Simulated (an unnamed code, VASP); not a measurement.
## GaN: VASP beside the unnamed code

One calculation is typed for both programs; each brings its own data sets. How far apart do they land? The cell is taken from a series of runs on this material, whose earlier steps may have relaxed, scaled, displaced or heated it; both programs get it as it stands.

Method: plane waves, with VASP 6.6.1 beside it; PBE, in the unnamed code.

**1. Set-up**

The structure is orthorhombic, space group Imm2 (No. 44). The conventional cell has a = 3.222 Å, b = 3.281 Å, c = 4.497 Å, α = 90.00°, β = 90.00°, γ = 90.00°. Nearest to N lie 4 Ga at 1.97 to 1.98 Å. Nearest to Ga lie 4 N at 1.97 to 1.98 Å. Farther neighbours and most contacts between anions are not listed.

**2. The unnamed code: zone-centre phonons, PBE**

The unnamed code runs on its PAW soft_1 files.

Second derivatives magnify differences that forces hide, and they need a tight electronic threshold.

The input, input.yaml:

```yaml
crystal:
  lattice:
    - [0.0208882614, 2.2990141384, 2.248692013]
    - [2.2990141384, 0.0208882614, 2.248692013]
    - [2.3199023998, 2.3199023998, 0.0]
  atoms:
    - { symbol: "N", position: [0.2487844056, 0.2487844056, 0.2512155944] }
    - { symbol: Ga, position: [0.0012155944, 0.0012155944, -0.0012155944] }
kpoints:
  mp_grid: { grid: [16, 16, 16] }
hamiltonian:
  xc: pbe
  pseudopotentials: { kind: paw, paw: { folder: soft_1 } }
scf:
  occupations: { method: fixed }
output:
  eigenvalues: true
phonons:
  method: dfpt
```

On the command line:

```
$ dft run input.yaml --threads 4 --pin off --max-ram 10240MiB --backend cpu --events-out ev --progress --plain --runs-dir out
```

Numbers of over 12 decimals in the logs are rounded to 6 here.

The program printed:

```text
zone centre: on kpoints.mp_grid the ground state, and the responses unless they are solved on pairs of k-points, stand on 1098 of the mesh's 4096 k-points, reduced under 2 symmetry operations, with k and −k counted as one. Each operation leaves every solved displacement unchanged or reverses it
Engine: dft, x86_64-unknown-linux-gnu
Pseudopotentials: kind: paw
Pseudopotential: N, paw, valence charge 5, recommended cutoff 420 eV (normal), soft_1/N.paw
Pseudopotential: Ga, paw, valence charge 13, recommended cutoff 420 eV (normal), soft_1/Ga.paw
Functional definition: PBE
  parameter kappa = 0.804
  parameter beta = 0.066725
  exchange = pbe_x(kappa = kappa, mu = beta*pi^2/3)
  correlation = pbe_c(beta = beta)
Crystal: 2 atoms, lattice volume = 23.769 Å³
Basis set: ecut = 420 eV, 471 PW (Γ), exchange–correlation on 48×48×48 points (8 copies of the dense FFT grid, shifted against one another)
Bands: 13, of which v1, the nominal top of the filled ones, is band 9 counted from 1 (8 counted from 0)
Symmetry: 4 space group operations
k-points: 1098 of 4096 (irreducible under 2 space group operations, time reversal used)
Non-local potential: N, projectors of the file, l = 0: 2, l = 1: 2, l = 2: 1
Non-local potential: Ga, projectors of the file, l = 0: 2, l = 1: 2, l = 2: 3, l = 3: 1
PAW form: soft (Blöchl's): semilocal exchange-correlation on the pseudo side does not see the compensation charge
PAW one-centre angular grid: N, 110 points (default); XC on 64 Gauss nodes
PAW one-centre angular grid: Ga, 590 points (default); XC on 64 Gauss nodes
Initial density: superposition of atomic densities (chi_scale 0.1, normalization cell, long waves kept (reshape's long-wave potential 0.00 eV rms))
Initial wavefunctions: pseudopotential atomic-orbital guess
Functional: x = pbe(κ = 0.804, μ = 0.219515), c = pbe(β = 0.066725)
SCF iter   1: F=—  HF=-4168.534114 eV  |F-HF|=—  |Δ(HF+E_count)|=         —  Δρ=1.07e-1  dr2=2.36e0  ethr=3.10e-3  ⟨swp⟩=4.0  Hψ=62945  notcnv=0  defer=1990
preconditioner: auto → none  [insulator: Δε(μ)=2.224 eV  Ē_g=18.823 eV  n_scr=8 (ndim 8)  ℏωp=32.3 eV  f_vac=0.000  ε∞_Penn≈3.9]
SCF iter   2: F=—  HF=-4168.038887 eV  |F-HF|=—  |Δ(HF+E_count)|=   4.95e-1  Δρ=6.05e-2  dr2=5.49e-1  ethr=3.10e-3  ⟨swp⟩=2.1  Hψ=35277  notcnv=0  defer=341
SCF iter   3: F=—  HF=-4167.912271 eV  |F-HF|=—  |Δ(HF+E_count)|=   1.27e-1  Δρ=2.00e-2  dr2=4.83e-2  ethr=3.05e-3  ⟨swp⟩=2.0  Hψ=19895  notcnv=0  defer=2193
SCF iter   4: F=—  HF=-4167.908345 eV  |F-HF|=—  |Δ(HF+E_count)|=   3.93e-3  Δρ=8.05e-3  dr2=6.87e-3  ethr=2.68e-4  ⟨swp⟩=2.0  Hψ=28490  notcnv=0  defer=2195
SCF iter   5: F=—  HF=-4167.905452 eV  |F-HF|=—  |Δ(HF+E_count)|=   2.89e-3  Δρ=8.87e-4  dr2=8.51e-5  ethr=3.82e-5  ⟨swp⟩=2.0  Hψ=25936  notcnv=0  defer=2196
SCF iter   6: F=—  HF=-4167.905482 eV  |F-HF|=—  |Δ(HF+E_count)|=   3.02e-5  Δρ=2.56e-4  dr2=8.29e-6  ethr=4.73e-7  ⟨swp⟩=2.0  Hψ=26260  notcnv=0  defer=2196
SCF iter   7: F=—  HF=-4167.905480 eV  |F-HF|=—  |Δ(HF+E_count)|=   1.63e-6  Δρ=2.92e-5  dr2=1.02e-7  ethr=4.60e-8  ⟨swp⟩=2.0  Hψ=23617  notcnv=0
SCF iter   8: F=—  HF=-4167.905480 eV  |F-HF|=—  |Δ(HF+E_count)|=   1.53e-7  Δρ=1.79e-6  dr2=5.05e-10  ethr=5.69e-10  ⟨swp⟩=2.0  Hψ=24139  notcnv=0
SCF iter   9: F=-4167.905480 eV  HF=-4167.905480 eV  |F-HF|=8.19e-12  |Δ(HF+E_count)|=  1.48e-10  Δρ=2.50e-7  dr2=1.42e-11  ethr=1.00e-12  ⟨swp⟩=6.6  Hψ=73854  notcnv=0
SCF 1 converged in 9 iterations: F = -4167.905480 eV  dr2 = 1.42e-11
  greatest PAW one-centre occupation: 0.995 electrons in one spin orbital (limit 2), on the Ga atom at site 1 (counted from 0), in its partial waves of l = 2
DFPT response loops at Γ: preconditioner auto → none (the input reference at scf.mixing.eps_inf says where Resta's filter doesn't serve); β = 0.50; Broyden in place of MSR1
SCF converged after 9 iterations
Free energy (F): -4167.905480 eV
Harris-Foulkes:  -4167.905480 eV  (|F-HF|=8.19e-12)
Internal energy: -4167.905480 eV  (E = F + TS)
E sigma→0 (E₀):  -4167.905480 eV
Fermi energy:    9.138508 eV
--- Per-component energies (eV) ---
  E_band       = -14.854832
  E_kinetic    = 239.292972
  E_local      = -1443.780975  (includes V_loc(G=0)·N_el)
  E_nonlocal   = -54.865427
  E_hartree    = 905.246352
  E_xc         = -121.819460
  E_vxc        = -130.268400  (∫ρ·V_xc dr)
  E_paw        = -2124.329763  (= ΣΔE_a)
  E_vpaw       = -435.726500  (= ΣTr[D̂ρ^β])
  E_aug_tail   = 0.000770  (compensation charges beyond the density's cutoff)
  E_ewald      = -1567.649949
  E_smearing   = -0.000000  (= −TS)
  E_closure    = 0.000000  (closes the sum)
  Σ components = -4167.905480   (vs F -4167.905480, Δ=0.00e0)
--- Band table (eV; the first three rows and the last of 1098) ---
  k-point 0: bands = [... 5 lower, -4.1004, 8.9940, 9.0965, 9.1385, 10.5458, 18.9921, 19.1270, 19.3736]
  k-point 1: bands = [... 5 lower, -4.1006, 8.4918, 9.0545, 9.0590, 11.0019, 18.8221, 19.1626, 19.4286]
  k-point 2: bands = [... 5 lower, -4.1004, 7.4942, 8.9384, 8.9509, 11.7395, 18.3648, 19.3424, 19.5569]
  k-point 1097: bands = [... 5 lower, -2.3236, 3.2635, 6.2827, 6.5190, 12.3184, 15.3098, 20.7113, 22.4937]
--- Phonons (Γ-DFPT): 4 representative perturbations + reference, on 1098 of 4096 k-points (Σ response iterations 12) ---
  k mesh reduced under 2 symmetry operations, with k and −k counted as one. Each operation leaves every solved displacement unchanged or reverses it
  ASR residual: 1.512e-4 → 0.000e0 eV/Å²; symmetrization residual: 1.295e-6 eV/Å²
  ASR residual per site (eV/Å²): 1.51e-4 2.95e-5
  Γ frequencies (cm⁻¹): 0.00 0.00 0.00 501.81 504.60 516.98
  non-analytic LO–TO correction: not included (Born effective charges unavailable; polar crystals: no LO–TO splitting at Γ)
```

Elapsed: 26 s, on 4 threads of Intel Xeon Platinum 8375C at 2.90GHz (Ice Lake), shared host; peak memory 1.3 GiB.

Reading the cycles: dr2 is the Hartree energy of the density residual (eV), the measure of convergence; HF is the Harris–Foulkes estimate of the energy, which meets the free energy F at convergence.

(Continued in part 2 of 2.)

[Lines on the potential files, build, host, timing and source positions are cut from VASP's logs without a mark.]

[Logs are printed without paths, hosts, clocks, repeated set-up lines and the standing remarks that a program may print on its own settings, such as how far it seeks lower states.]

[Hosts, paths, dates, database ids (printed as entryN), source tags and the programs' standing remarks are cut or masked in the printed files.]

[VASP runs that did not converge can be left out without a line of their own.]
